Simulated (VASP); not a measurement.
# Si15BC15 (a cell with a defect) in VASP: a series of runs, part 2 of 2

VASP 6.6.1.

## 3. Single point, PBE

Contents of INCAR:

```
PREC = Accurate
ENCUT = 520
EDIFF = 1E-6
ISMEAR = -1
SIGMA = 0.01
LREAL = Auto
LASPH = T
NELM = 120
ALGO = Normal
ISIF = 2
LWAVE = F
LCHARG = F
GGA = PE
NELECT = 122.0
NBANDS = 82
GGA_COMPAT = F
```

Contents of KPOINTS:

```
Automatic mesh
0
Gamma
  1 1 1
```

Contents of POSCAR:

```
Si15BC15
1.0
    6.1879230256      0.0000000581      0.0000000000
   -3.0939615631      5.3588985078      0.0000000000
    0.0000000000      0.0000000000     10.1287833594
Si B C
15 1 15
Direct
    0.3348317357      0.1671874016      0.9380289501
   -0.0059891027     -0.0168448830      0.6940162448
    0.0074320410      0.0147919021      0.1937399769
    0.3351076461      0.6659990690      0.9373922315
    0.1652125516      0.8245429495      0.4379863145
    0.0049629796      0.4917616501      0.6834815204
    0.0013775842      0.5048759997      0.1887599555
    0.8364417835      0.1654833967      0.9386128521
    0.6661393982      0.3371353714      0.4336923872
    0.4989571469     -0.0049365691      0.6884373652
    0.5031671578      0.0066432287      0.1879688024
    0.8350869629      0.6652804635      0.9397660625
    0.6516955614      0.8233636642      0.4365515118
    0.4908998842      0.4933704190      0.6823613657
    0.5024197253      0.5049544841      0.1890213479
    0.2095075444      0.4193644085      0.4211977293
    0.3321168500      0.1615122609      0.7468345785
    0.1745105614      0.3507708753      0.2638104203
    0.0036283110      0.0034369890      0.0036672026
    0.3339110079      0.6621165108      0.7498045115
    0.1681188928      0.8425711422      0.2523364027
    0.0115402748      0.4852403871      0.4949400865
    0.0024599135      0.5001668172      0.0010348110
    0.8333315977      0.1573357889      0.7469362871
    0.6677823241      0.3391463990      0.2487752336
    0.5040985606      0.0071282800      0.5023262586
    0.5011121679      0.0005662137     -0.0001436125
    0.8281790319      0.6504529614      0.7457678373
    0.6712867100      0.8416441955      0.2526612171
    0.4761945445      0.4911524213      0.4942473582
    0.5011610416      0.5018013653      0.0012601335
```

Potentials or basis: VASP PAW PBE potentials, release 64 (Si, B, C).

On the command line:

```sh
$ cat potpaw_PBE.64/Si/POTCAR potpaw_PBE.64/B/POTCAR potpaw_PBE.64/C/POTCAR > POTCAR
$ mpirun -np 1 vasp_gam > vasp.out
```

OUTCAR:

```text
PREC = Accurate
   ENCUT = 520
   EDIFF = 1E-6
   ISMEAR = -1
   LREAL = Auto
   LASPH = T
   NELM = 120
   ISIF = 2
   GGA = PE
   NELECT = 122.0

 ion  position               nearest neighbor table
   1  0.335  0.167  0.938-  27 1.89  19 1.90  31 1.90  17 1.94   2 3.07   8 3.08  11 3.08   4 3.09
                            12 3.09  12 3.10   4 3.10  10 3.10   8 3.11  15 3.12  14 3.12   3 3.13
   2  0.994  0.983  0.694-  28 1.86  24 1.87  17 1.89  12 3.02   1 3.07  14 3.08   8 3.08   6 3.08
                            10 3.09  10 3.10   6 3.12  14 3.12   5 3.14
   3  0.007  0.015  0.194-  21 1.88  29 1.90  19 1.93  18 1.94  15 3.05   7 3.05  11 3.09  11 3.10
                             5 3.10   8 3.11  13 3.11   1 3.13   7 3.14  15 3.14
   4  0.335  0.666  0.937-  31 1.88  23 1.90  20 1.90  27 1.90  10 3.08   1 3.09   8 3.09  12 3.09
                            12 3.10   8 3.10  15 3.10   1 3.10   7 3.11   6 3.12  14 3.13  11 3.13
   5  0.165  0.825  0.438-  21 1.88  22 1.91  26 1.93  16 2.66  13 3.01   7 3.05   9 3.05   6 3.06
                             3 3.10  10 3.10  11 3.11   9 3.14   2 3.14
   6  0.005  0.492  0.683-  20 1.89  24 1.90  28 1.91  22 1.91  14 3.00   5 3.06   2 3.08  10 3.09
                            10 3.10   9 3.12   2 3.12   8 3.12   4 3.12
   7  0.001  0.505  0.189-  25 1.89  23 1.90  18 1.91  21 1.92   5 3.05   3 3.05   9 3.06  12 3.07
                            11 3.08  15 3.09  15 3.10  11 3.10   4 3.11   8 3.12   3 3.14
   8  0.836  0.165  0.939-  19 1.88  27 1.90  23 1.90  24 1.94   2 3.08   1 3.08  12 3.09   4 3.09
                            11 3.09   4 3.10  12 3.10   3 3.11   1 3.11  10 3.11   7 3.12   6 3.12
   9  0.666  0.337  0.434-  25 1.87  26 1.90  30 1.95  22 1.96  15 3.05   5 3.05  13 3.05  11 3.05
                             7 3.06  14 3.08   6 3.12  13 3.14   5 3.14
  10  0.499  0.995  0.688-  17 1.88  26 1.89  24 1.89  20 1.89   4 3.08  14 3.08   6 3.09  13 3.09
                             2 3.09   2 3.10   6 3.10   5 3.10   1 3.10  14 3.11   8 3.11
  11  0.503  0.007  0.188-  25 1.89  29 1.90  27 1.91  21 1.91   9 3.05   7 3.08  13 3.08   1 3.08
                            15 3.09   3 3.09   8 3.09   3 3.10  15 3.10   7 3.10   5 3.11   4 3.13
  12  0.835  0.665  0.940-  23 1.89  31 1.89  19 1.92  28 1.97   2 3.02   7 3.07   1 3.09  15 3.09
                             8 3.09   4 3.09   4 3.10   8 3.10   1 3.10
  13  0.652  0.823  0.437-  29 1.87  30 1.87  26 1.90  16 2.63   5 3.01  15 3.03  14 3.05   9 3.05
                            11 3.08  10 3.09   3 3.11   9 3.14
  14  0.491  0.493  0.682-  20 1.87  17 1.90  30 1.91  28 1.92   6 3.00  13 3.05   2 3.08  10 3.08
                             9 3.08  10 3.11   2 3.12   1 3.12   4 3.13
  15  0.502  0.505  0.189-  25 1.88  31 1.90  18 1.91  29 1.92  13 3.03   3 3.05   9 3.05  11 3.09
                             7 3.09  12 3.09   4 3.10   7 3.10  11 3.10   1 3.12   3 3.14
  16  0.210  0.419  0.421-  18 1.64  22 1.65  30 1.65  13 2.63   5 2.66
  17  0.332  0.162  0.747-  10 1.88   2 1.89  14 1.90   1 1.94
  18  0.175  0.351  0.264-  16 1.64   7 1.91  15 1.91   3 1.94
  19  0.004  0.003  0.004-   8 1.88   1 1.90  12 1.92   3 1.93
  20  0.334  0.662  0.750-  14 1.87   6 1.89  10 1.89   4 1.90
  21  0.168  0.843  0.252-   3 1.88   5 1.88  11 1.91   7 1.92
  22  0.012  0.485  0.495-  16 1.65   5 1.91   6 1.91   9 1.96
  23  0.002  0.500  0.001-  12 1.89   4 1.90   7 1.90   8 1.90
  24  0.833  0.157  0.747-   2 1.87  10 1.89   6 1.90   8 1.94
  25  0.668  0.339  0.249-   9 1.87  15 1.88  11 1.89   7 1.89
  26  0.504  0.007  0.502-  10 1.89  13 1.90   9 1.90   5 1.93
  27  0.501  0.001  1.000-   1 1.89   8 1.90   4 1.90  11 1.91
  28  0.828  0.650  0.746-   2 1.86   6 1.91  14 1.92  12 1.97
  29  0.671  0.842  0.253-  13 1.87   3 1.90  11 1.90  15 1.92
  30  0.476  0.491  0.494-  16 1.65  13 1.87  14 1.91   9 1.95
  31  0.501  0.502  0.001-   4 1.88  12 1.89  15 1.90   1 1.90

  LATTYP: Found a hexagonal cell.
 ALAT       =     6.1879230256
 C/A-ratio  =     1.6368631797

  Lattice vectors:

 A1 = (   6.1879230256,   0.0000000581,   0.0000000000)
 A2 = (  -3.0939615631,   5.3588985078,   0.0000000000)
 A3 = (   0.0000000000,   0.0000000000,  10.1287833594)

Analysis of symmetry for initial positions (statically):
[... 151 lines left out ...]
   ISTART =      0    job   : 0-new  1-cont  2-samecut
   ICHARG =      2    charge: 1-file 2-atom 10-const
   ISPIN  =      1    spin polarized calculation?
   LNONCOLLINEAR =      F non collinear calculations
   LSORBIT =      F    spin-orbit coupling
   LASPH  =      T    aspherical Exc in radial PAW
   ENCUT  =  520.0 eV  38.22 Ry    6.18 a.u.  11.51 11.51 18.83*2*pi/ulx,y,z
   NELM   =    120;   NELMIN=  2; NELMDL= -5     # of ELM steps
   EDIFF  = 0.1E-05   stopping-criterion for ELM
   LREAL  =      T    real-space projection
   EDIFFG = 0.1E-04   stopping-criterion for IOM
   NSW    =      0    number of steps for IOM
   IBRION =     -1    ionic relax: 0-MD 1-quasi-New 2-CG
   NFREE  =      0    steps in history (QN), initial steepest desc. (CG)
   ISIF   =      2    stress and relaxation
   ISYM   =      2    0-nonsym 1-usesym 2-fastsym
   POTIM  = 0.5000    time-step for ionic-motion
   TEBEG  =    0.0;   TEEND  =   0.0 temperature during run
   PSTRESS=    0.0 pullay stress
   NELECT =     122.0000    total number of electrons
   NUPDOWN=      -1.0000    fix difference up-down
   EMIN   =  10.00;   EMAX   =-10.00  energy-range for DOS
   EFERMI =   0.00;   METHOD = LEGACY
   ISMEAR =    -1;   SIGMA  =   0.01  broadening in eV -4-tet -1-fermi 0-gaus
   EFERMI_NEDOS =   21; number of points for ismear=-14 and -15
   IALGO  =     38    algorithm
   IMIX   =      4    mixing-type and parameters
     AMIX     =   0.40;   BMIX     =  1.00
     AMIX_MAG =   1.60;   BMIX_MAG =  1.00
  volume/ion in A,a.u.               =      10.83        73.12
  Fermi-wavevector in a.u.,A,eV,Ry     =   1.168070  2.207332 18.563619  1.364388
  Thomas-Fermi vector in A             =   2.304562
   LORBIT       =      0    0 simple, 1 ext, 2 COOP (PROOUT), +10 PAW based schemes
   GGA     = PE    functional components
   LHFCALC =     F    Hartree Fock is set to
   AEXX    =    0.0000 exact exchange contribution
   IVDW    =     0    specifies the selected vdW correction
   LEPSILON=     F    determine dielectric tensor
   LRPA    =     F    only Hartree local field effects (RPA)
 non-spin polarized calculation
  energy-cutoff  :      520.00
  volume of cell :      335.88
 maximum number of plane-waves:      4519
 NGX is ok and might be reduce to    48
   NGX = 23   NGY = 23   NGZ = 37

 number of electron     122.0000000 magnetization

 Free energy of the ion-electron system (eV)
  ---------------------------------------------------
  ext. energy  EPLUGINS =         0.00000000
  ---------------------------------------------------
  free energy    TOTEN  =      -222.24141607 eV

  energy without entropy =     -222.24141607  energy(sigma->0) =     -222.24141607

 E-fermi :   7.9436     XC(G=0): -11.0050

 val. band max:        7.6838499001   @ k =   0.0000   0.0000   0.0000
 cond. band min:       9.5767219988   @ k =   0.0000   0.0000   0.0000
 fundamental gap:      1.8928720987
 Fermi energy:         7.9435674832

 k-point     1 :       0.0000    0.0000    0.0000
  band No.  band energies     occupation
      1      -7.5582      2.00000
      2      -6.4829      2.00000
      3      -6.3157      2.00000
      4      -4.3757      2.00000
      5      -4.3411      2.00000
      6      -4.2227      2.00000
[... 65 lines left out ...]
     72      11.9226      0.00000
     73      12.1898      0.00000
 [bands above 73 left out]

------------------------ aborting loop because EDIFF is reached ----------------------------------------

  FORCE on cell =-STRESS in cart. coord.  units (eV):
  Direction    XX          YY          ZZ          XY          YZ          ZX
  --------------------------------------------------------------------------------------
  -------------------------------------------------------------------------------------
  Total       -9.0920251      1.8931789    -32.6841527     -0.4046819     -5.2545497      0.3750569
  in kB      -43.3704059      9.0307645   -155.9086081     -1.9303969    -25.0650378      1.7890810
  external PRESSURE =     -63.4160832 kB  Pullay stress =       0.0000000 kB

 VOLUME and BASIS-vectors are now :
 -----------------------------------------------------------------------------
  energy-cutoff  :      520.00
  volume of cell :      335.88
      direct lattice vectors                 reciprocal lattice vectors
     6.187923026  0.000000058  0.000000000     0.161605112  0.093302757  0.000000000
    -3.093961563  5.358898508  0.000000000    -0.000000002  0.186605511  0.000000000
     0.000000000  0.000000000 10.128783359     0.000000000  0.000000000  0.098728541

 POSITION                                       TOTAL-FORCE (eV/Angst)
 -----------------------------------------------------------------------------------
      1.55464      0.89594      9.50109        -0.163495      0.070120      0.571111
      3.10902      5.26863      7.02954         0.131373      0.514479      1.352895
      0.00022      0.07927      1.96235        -0.101194      0.008512      0.313851
      0.01304      3.56902      9.49464        -0.081800      0.064210      0.488404
     -1.52878      4.41864      4.43627         1.136278      0.024887     -0.320063
     -1.49078      2.63530      6.92284         0.003692     -0.182565      0.531815
[... 23 lines left out ...]
      1.42705      2.63204      5.00612         0.420721     -0.065945     -0.153193
      1.54859      2.68910      0.01276         0.191715     -0.044051     -0.583830
 -----------------------------------------------------------------------------------
    total drift:                               -0.033467     -0.026012     -0.021331

  FREE ENERGIE OF THE ION-ELECTRON SYSTEM (eV)
  ---------------------------------------------------
  free  energy   TOTEN  =      -222.2414160721 eV

  energy  without entropy=     -222.2414160721  energy(sigma->0) =     -222.24141607
```

Run time: 2.1 min. Hardware: 1 thread of Intel Xeon 8481C, shared host; peak memory 0.4 GiB.

What came out:

- Free energy: -222.2414 eV
- Largest force: 1.453 eV/Å

Forces in eV/Å, atoms in the order of the input:
```
Si  -0.163  0.070  0.571
Si   0.131  0.514  1.353
Si  -0.101  0.009  0.314
Si  -0.082  0.064  0.488
Si   1.136  0.025 -0.320
Si   0.004 -0.183  0.532
Si   0.089  0.054  0.578
Si  -0.074  0.056  0.454
Si   0.265 -0.262  0.105
Si   0.122  0.021  0.478
Si  -0.120  0.134  0.449
Si  -0.127  0.078  0.457
Si  -0.844  0.229 -0.366
Si   0.180 -0.096  0.730
Si  -0.194  0.040  0.450
B   -0.153 -0.708 -0.022
C   -0.576 -0.399 -0.452
C    0.070  0.316 -0.412
C    0.060 -0.065 -0.341
C   -0.225  0.262 -0.519
C   -0.187 -0.142 -0.361
C   -0.446  0.361 -0.227
C   -0.045  0.010 -0.579
C    0.300 -0.155 -0.426
C    0.173 -0.344 -0.586
C   -0.249 -0.151  0.087
C    0.108 -0.032 -0.560
C   -0.065  0.393 -0.609
C    0.401  0.012 -0.530
C    0.421 -0.066 -0.153
C    0.192 -0.044 -0.584
```

Caveat: the k points lie up to 1.17 Å⁻¹ apart, too coarse for converged energies, forces and pressures; the cell carries a net charge on a neutralising background, which shifts energy and pressure; the cell is charged against a uniform background, so pressure and absolute levels hang on convention.
